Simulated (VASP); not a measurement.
# ZnPt (P4/mmm) in VASP: relaxation of the atoms with r2SCAN

Aim: the relaxation of the atoms of ZnPt with r2SCAN.

All numbers are computed with VASP 6.6.1; they aren't measurements. Logs are shortened: lines on timing, memory, paths and dates and some standing lists are left out, and cuts for length are marked.

## (1) The cell of the first run

The structure is tetragonal, space group P4/mmm (No. 123). The conventional cell has a = 2.874 Å, b = 2.874 Å, c = 3.495 Å, α = 90.00°, β = 90.00°, γ = 90.00°. Within 3.5 Å of Zn (site symmetry 4/mmm) lie 8 Pt at 2.68 Å and 6 Zn at 2.87 to 3.49 Å. Pt (site symmetry 4/mmm) has 8 Zn at 2.68 Å and 6 Pt at 2.87 to 3.49 Å within 3.5 Å.

## (2) Relaxation of the atoms, r2SCAN

POSCAR reads:

```
ZnPt
1.0
    2.8736711000      0.0000000000      0.0000000000
    0.0000000000      2.8736711000      0.0000000000
    0.0000000000      0.0000000000      3.4947272300
Zn Pt
1 1
Direct
    0.5000000000      0.5000000000      0.5000000000
    0.0000000000      0.0000000000      0.0000000000
```

INCAR.step1 reads:

```
PREC = Accurate
ENCUT = 520
ISMEAR = -1
SIGMA = 0.1
LREAL = False
LASPH = True
NELM = 80
GGA = PE
ALGO = Normal
EDIFF = 1E-4
LWAVE = True
LCHARG = False
```

INCAR.step2 reads:

```
PREC = Accurate
ENCUT = 520
EDIFF = 1E-6
ISMEAR = -1
SIGMA = 0.1
LREAL = False
LASPH = True
NELM = 80
ALGO = Normal
ISIF = 2
LWAVE = False
LCHARG = False
METAGGA = R2SCAN
LMIXTAU = True
IBRION = 2
NSW = 50
EDIFFG = -0.01
ISTART = 1
```

KPOINTS reads:

```
Automatic mesh
0
Gamma
  12 12 10
```

Potentials or basis: VASP PAW PBE potentials, release 64 (Zn, Pt).

Run with:

```sh
$ cat potpaw_PBE.64/Zn/POTCAR potpaw_PBE.64/Pt/POTCAR > POTCAR
$ cp INCAR.step1 INCAR
$ mpirun -np 1 vasp_std > vasp.out
$ cp INCAR.step2 INCAR
$ mpirun -np 1 vasp_std > vasp.out
```

OUTCAR:

```text
PREC = Accurate
   ENCUT = 520
   EDIFF = 1E-6
   ISMEAR = -1
   LREAL = False
   LASPH = True
   NELM = 80
   ISIF = 2
   METAGGA = R2SCAN
   IBRION = 2
   NSW = 50
   EDIFFG = -0.01
   ISTART = 1

 ion  position               nearest neighbor table
   1  0.500  0.500  0.500-   2 2.68   2 2.68   2 2.68   2 2.68   2 2.68   2 2.68   2 2.68   2 2.68

   2  0.000  0.000  0.000-   1 2.68   1 2.68   1 2.68   1 2.68   1 2.68   1 2.68   1 2.68   1 2.68

  LATTYP: Found a simple tetragonal cell.
 ALAT       =     2.8736711000
 C/A-ratio  =     1.2161194195

  Lattice vectors:

 A1 = (   2.8736711000,   0.0000000000,   0.0000000000)
 A2 = (   0.0000000000,   2.8736711000,   0.0000000000)
 A3 = (   0.0000000000,   0.0000000000,   3.4947272300)

Analysis of symmetry for initial positions (statically):
=====================================================================
 Subroutine PRICEL returns:
 Original cell was already a primitive cell.

 Routine SETGRP: Setting up the symmetry group for a
 simple tetragonal supercell.

 Subroutine GETGRP returns: Found 16 space group operations
 (whereof 16 operations were pure point group operations)
 out of a pool of 16 trial point group operations.

The static configuration has the point symmetry D_4h.

Analysis of symmetry for dynamics (positions and initial velocities):
=====================================================================
 Subroutine PRICEL returns:
 Original cell was already a primitive cell.

 Routine SETGRP: Setting up the symmetry group for a
 simple tetragonal supercell.

 Subroutine GETGRP returns: Found 16 space group operations
 (whereof 16 operations were pure point group operations)
 out of a pool of 16 trial point group operations.

The dynamic configuration has the point symmetry D_4h.

 Subroutine INISYM returns: Found 16 space group operations
 (whereof 16 operations are pure point group operations),
 and found     1 'primitive' translations

----------------------------------------------------------------------------------------

                                     Primitive cell

  volume of cell :      28.8594

  direct lattice vectors                    reciprocal lattice vectors
     2.873671100  0.000000000  0.000000000     0.347986936  0.000000000  0.000000000
     0.000000000  2.873671100  0.000000000     0.000000000  0.347986936  0.000000000
     0.000000000  0.000000000  3.494727230     0.000000000  0.000000000  0.286145365

  length of vectors
     2.873671100  2.873671100  3.494727230     0.347986936  0.347986936  0.286145365

  position of ions in fractional coordinates (direct lattice)
     0.500000000  0.500000000  0.500000000
     0.000000000  0.000000000  0.000000000

  ion indices of the primitive-cell ions
   primitive index   ion index
                 1           1
                 2           2

----------------------------------------------------------------------------------------

 KPOINTS: Automatic mesh

Automatic generation of k-mesh.
 Grid dimensions read from file:
 generate k-points for:   12   12   10

 Generating k-lattice:

  Cartesian coordinates                     Fractional coordinates (reciprocal lattice)
     0.028998911  0.000000000  0.000000000     0.083333333  0.000000000  0.000000000
     0.000000000  0.028998911  0.000000000     0.000000000  0.083333333  0.000000000
     0.000000000  0.000000000  0.028614537     0.000000000  0.000000000  0.100000000

  Length of vectors
     0.028998911  0.028998911  0.028614537

  Shift w.r.t. Gamma in fractional coordinates (k-lattice)
     0.000000000  0.000000000  0.000000000

 Subroutine IBZKPT returns following result:
 ===========================================

 Found    168 irreducible k-points:

 Following reciprocal coordinates:
            Coordinates               Weight
  0.000000  0.000000  0.000000      1.000000
  0.083333  0.000000  0.000000      4.000000
  0.166667  0.000000  0.000000      4.000000
  0.250000  0.000000  0.000000      4.000000
  0.333333  0.000000  0.000000      4.000000
  0.416667  0.000000  0.000000      4.000000
[... 16 lines left out ...]
  0.333333  0.333333  0.000000      4.000000
  0.416667  0.333333  0.000000      8.000000
 [... further k-points ...]
   k-points           NKPTS =    168   k-points in BZ     NKDIM =    168   number of bands    NBANDS=     15
   number of dos      NEDOS =    301   number of ions     NIONS =      2
   total plane-waves  NPLWV =  16128
   dimension x,y,z NGX =    24 NGY =   24 NGZ =   28
   dimension x,y,z NGXF=    48 NGYF=   48 NGZF=   56
   ions per type =               1   1
   NGX,Y,Z   is equivalent  to a cutoff of  13.88, 13.88, 13.32 a.u.
   NGXF,Y,Z  is equivalent  to a cutoff of  27.77, 27.77, 26.64 a.u.
 SYSTEM =  unknown system
   PREC   = accura    normal or accurate (medium, high low for compatibility)
   ISTART =      1    job   : 0-new  1-cont  2-samecut
   ICHARG =      0    charge: 1-file 2-atom 10-const
   ISPIN  =      1    spin polarized calculation?
   LNONCOLLINEAR =      F non collinear calculations
   LSORBIT =      F    spin-orbit coupling
   LASPH  =      T    aspherical Exc in radial PAW
   ENCUT  =  520.0 eV  38.22 Ry    6.18 a.u.   5.34  5.34  6.50*2*pi/ulx,y,z
   NELM   =     80;   NELMIN=  2; NELMDL=  0     # of ELM steps
   EDIFF  = 0.1E-05   stopping-criterion for ELM
   LREAL  =      F    real-space projection
   EDIFFG = -.1E-01   stopping-criterion for IOM
   NSW    =     50    number of steps for IOM
   IBRION =      2    ionic relax: 0-MD 1-quasi-New 2-CG
   NFREE  =      1    steps in history (QN), initial steepest desc. (CG)
   ISIF   =      2    stress and relaxation
   ISYM   =      2    0-nonsym 1-usesym 2-fastsym
   POTIM  = 0.5000    time-step for ionic-motion
   TEBEG  =    0.0;   TEEND  =   0.0 temperature during run
   PSTRESS=    0.0 pullay stress
   NELECT =      22.0000    total number of electrons
   NUPDOWN=      -1.0000    fix difference up-down
   EMIN   =  10.00;   EMAX   =-10.00  energy-range for DOS
   EFERMI =   0.00;   METHOD = LEGACY
   ISMEAR =    -1;   SIGMA  =   0.10  broadening in eV -4-tet -1-fermi 0-gaus
   EFERMI_NEDOS =   21; number of points for ismear=-14 and -15
   IALGO  =     38    algorithm
   IMIX   =      4    mixing-type and parameters
     AMIX     =   0.40;   BMIX     =  1.00
     AMIX_MAG =   1.60;   BMIX_MAG =  1.00
  volume/ion in A,a.u.               =      14.43        97.38
  Fermi-wavevector in a.u.,A,eV,Ry     =   1.495501  2.826086 30.429730  2.236522
  Thomas-Fermi vector in A             =   2.607637
   LORBIT       =      0    0 simple, 1 ext, 2 COOP (PROOUT), +10 PAW based schemes
   METAGGA = R2SCAN    functional components
   LHFCALC =     F    Hartree Fock is set to
   AEXX    =    0.0000 exact exchange contribution
   IVDW    =     0    specifies the selected vdW correction
   LEPSILON=     F    determine dielectric tensor
   LRPA    =     F    only Hartree local field effects (RPA)
 conjugate gradient relaxation of ions
 non-spin polarized calculation
  energy-cutoff  :      520.00
  volume of cell :       28.86
 maximum number of plane-waves:       797
 NGX is ok and might be reduce to    24
   NGX = 11   NGY = 11   NGZ = 13

 number of electron      22.0000005 magnetization

 Free energy of the ion-electron system (eV)
  ---------------------------------------------------
  ext. energy  EPLUGINS =         0.00000000
  ---------------------------------------------------
  free energy    TOTEN  =       -61.65775961 eV

  energy without entropy =      -61.64371722  energy(sigma->0) =      -61.65073842

 E-fermi :   7.1982     XC(G=0): -13.9321

 val. band max:        7.1217521289   @ k =   0.4167   0.1667   0.5000
 cond. band min:       7.1985566314   @ k =   0.5000   0.4167   0.1000
 fundamental gap:      0.0768045024
 Fermi energy:         7.1982097888

 k-point     1 :       0.0000    0.0000    0.0000
  band No.  band energies     occupation
      1      -3.5108      2.00000
      2      -0.8148      2.00000
      3      -0.7856      2.00000
      4      -0.0277      2.00000
      5      -0.0277      2.00000
      6       0.1891      2.00000
      7       2.4546      2.00000
      8       3.0282      2.00000
      9       5.5529      2.00000
     10       5.5529      2.00000
     11       6.0918      1.99997
     12       9.9295      0.00000
     13      15.9809      0.00000
     14      15.9809      0.00000
     15      16.6936      0.00000

 k-point     2 :       0.0833    0.0000    0.0000
  band No.  band energies     occupation
      1      -3.3523      2.00000
      2      -0.7749      2.00000
      3      -0.7422      2.00000
      4      -0.0413      2.00000
      5      -0.0155      2.00000
      6       0.1759      2.00000
      7       2.5172      2.00000
      8       3.0607      2.00000
      9       5.2339      2.00000
     10       5.5472      2.00000
     11       5.9484      1.99999
     12      10.3889      0.00000
     13      14.6969      0.00000
     14      16.2687      0.00000
     15      17.0229      0.00000

 k-point     3 :       0.1667    0.0000    0.0000
  band No.  band energies     occupation
      1      -2.8901      2.00000
      2      -0.6895      2.00000
      3      -0.6016      2.00000
      4      -0.0777      2.00000
      5       0.0180      2.00000
      6       0.1403      2.00000
      7       2.6362      2.00000
      8       3.2058      2.00000
      9       4.5519      2.00000
     10       5.5315      2.00000
     11       5.5836      2.00000
     12      11.4965      0.00000
     13      12.6545      0.00000
     14      17.0710      0.00000
     15      17.1243      0.00000

 k-point     4 :       0.2500    0.0000    0.0000
  band No.  band energies     occupation
      1      -2.1662      2.00000
      2      -0.5750      2.00000
      3      -0.4083      2.00000
      4      -0.1251      2.00000
      5       0.0643      2.00000
      6       0.0925      2.00000
      7       2.6934      2.00000
      8       3.4862      2.00000
      9       3.8451      2.00000
     10       5.1365      2.00000
     11       5.5095      2.00000
     12      10.6999      0.00000
     13      12.9235      0.00000
     14      17.0970      0.00000
     15      18.2617      0.00000
[... 307 lines left out ...]
 k-point    22 :       0.5000    0.2500    0.0000
  band No.  band energies     occupation
      1      -0.6670      2.00000
      2      -0.4288      2.00000
      3      -0.4272      2.00000
      4      -0.3202      2.00000
      5       0.0398      2.00000
      6       2.1046      2.00000
      7       2.3958      2.00000
      8       3.6572      2.00000
      9       3.9938      2.00000
     10       4.8891      2.00000
     11       5.6346      2.00000
     12       8.3385      0.00002
     13      15.9555      0.00000
     14      16.4628      0.00000
     15      18.1149      0.00000

 k-point    23 :       0.3333    0.3333    0.0000
  band No.  band energies     occupation
      1      -0.8165      2.00000
      2      -0.4949      2.00000
      3      -0.4867      2.00000
      4      -0.3217      2.00000
      5       0.1150      2.00000
      6       1.2925      2.00000
      7       3.2336      2.00000
      8       3.9992      2.00000
      9       4.6521      2.00000
     10       4.6726      2.00000
     11       4.8932      2.00000
     12       9.9571      0.00000
     13      12.6337      0.00000
     14      16.8701      0.00000
     15      17.3285      0.00000

 k-point    24 :       0.4167    0.3333    0.0000
  band No.  band energies     occupation
      1      -0.8324      2.00000
      2      -0.5677      2.00000
      3      -0.5378      2.00000
      4      -0.4424      2.00000
      5       0.2252      2.00000
      6       1.7696      2.00000
      7       3.3276      2.00000
      8       4.0621      2.00000
      9       4.6425      2.00000
     10       4.8124      2.00000
     11       5.6600      2.00000
     12       8.8874      0.00000
     13      13.2173      0.00000
     14      16.0417      0.00000
     15      17.4005      0.00000

 [... further k-points ...]

------------------------ aborting loop because EDIFF is reached ----------------------------------------

  FORCE on cell =-STRESS in cart. coord.  units (eV):
  Direction    XX          YY          ZZ          XY          YZ          ZX
  --------------------------------------------------------------------------------------
  -------------------------------------------------------------------------------------
  Total       -0.5615669     -0.5615669     -0.4252733      0.0000000     -0.0000000      0.0000000
  in kB      -31.1763074    -31.1763074    -23.6097441      0.0000000     -0.0000000      0.0000000
  external PRESSURE =     -28.6541196 kB  Pullay stress =       0.0000000 kB

 VOLUME and BASIS-vectors are now :
 -----------------------------------------------------------------------------
  energy-cutoff  :      520.00
  volume of cell :       28.86
      direct lattice vectors                 reciprocal lattice vectors
     2.873671100  0.000000000  0.000000000     0.347986936  0.000000000  0.000000000
     0.000000000  2.873671100  0.000000000     0.000000000  0.347986936  0.000000000
     0.000000000  0.000000000  3.494727230     0.000000000  0.000000000  0.286145365

 POSITION                                       TOTAL-FORCE (eV/Angst)
 -----------------------------------------------------------------------------------
      1.43684      1.43684      1.74736         0.000000      0.000000      0.000000
      0.00000      0.00000      0.00000         0.000000      0.000000      0.000000
 -----------------------------------------------------------------------------------
    total drift:                                0.000000      0.000000     -0.000000

  FREE ENERGIE OF THE ION-ELECTRON SYSTEM (eV)
  ---------------------------------------------------
  free  energy   TOTEN  =       -61.6577596120 eV

  energy  without entropy=      -61.6437172236  energy(sigma->0) =      -61.65073842

 reached required accuracy - stopping structural energy minimisation
```

Wall time 6.7 min (1 thread of Oxide Virtual Turin-like, shared host); peak memory 0.18 GiB.

Results:

```yaml
Free_energy: -61.6578 eV
Pressure_after_relaxing: -2.9 GPa
Band_gap_on_the_k_mesh: zero (bands 11 and 12 overlap by 5.01 eV)
```

Final structure:
```xyz
2
Lattice="2.8737 0.0000 0.0000 0.0000 2.8737 0.0000 0.0000 0.0000 3.4947" Properties=species:S:1:pos:R:3 pbc="T T T"
Zn    1.4368    1.4368    1.7474
Pt    0.0000    0.0000    0.0000
```

Levels at points of the mesh, in eV from the Fermi level:
| k point | band 8 | band 9 | band 10 | band 11 | band 12 | band 13 | band 14 | band 15 |
| --- | --- | --- | --- | --- | --- | --- | --- | --- |
| (0.00, 0.00, 0.00) | -4.17 | -1.65 | -1.65 | -1.11 | 2.73 | 8.78 | 8.78 | 9.50 |
| (0.50, 0.00, 0.00) | -4.42 | -4.23 | -2.83 | -1.73 | 1.17 | 9.68 | 10.12 | 12.07 |
| (0.50, 0.50, 0.00) | -2.74 | -2.74 | -0.40 | -0.40 | 0.15 | 5.20 | 5.96 | 9.79 |
| (0.00, 0.00, 0.50) | -5.08 | -2.57 | -2.57 | -1.97 | -1.18 | 12.72 | 14.44 | 14.44 |
| (0.50, 0.00, 0.50) | -2.27 | -1.84 | -1.74 | -1.30 | -1.27 | 3.16 | 4.53 | 14.27 |
| (0.50, 0.50, 0.50) | -5.32 | -1.37 | 0.17 | 3.16 | 5.25 | 5.25 | 5.69 | 7.31 |

Caveat: the PAW data sets were made with another functional, which shifts forces and pressure a little; spin-orbit coupling is left out, which moves the levels of the heavy elements.

The gap in the log of VASP goes by the Fermi energy; the results here count the filled bands.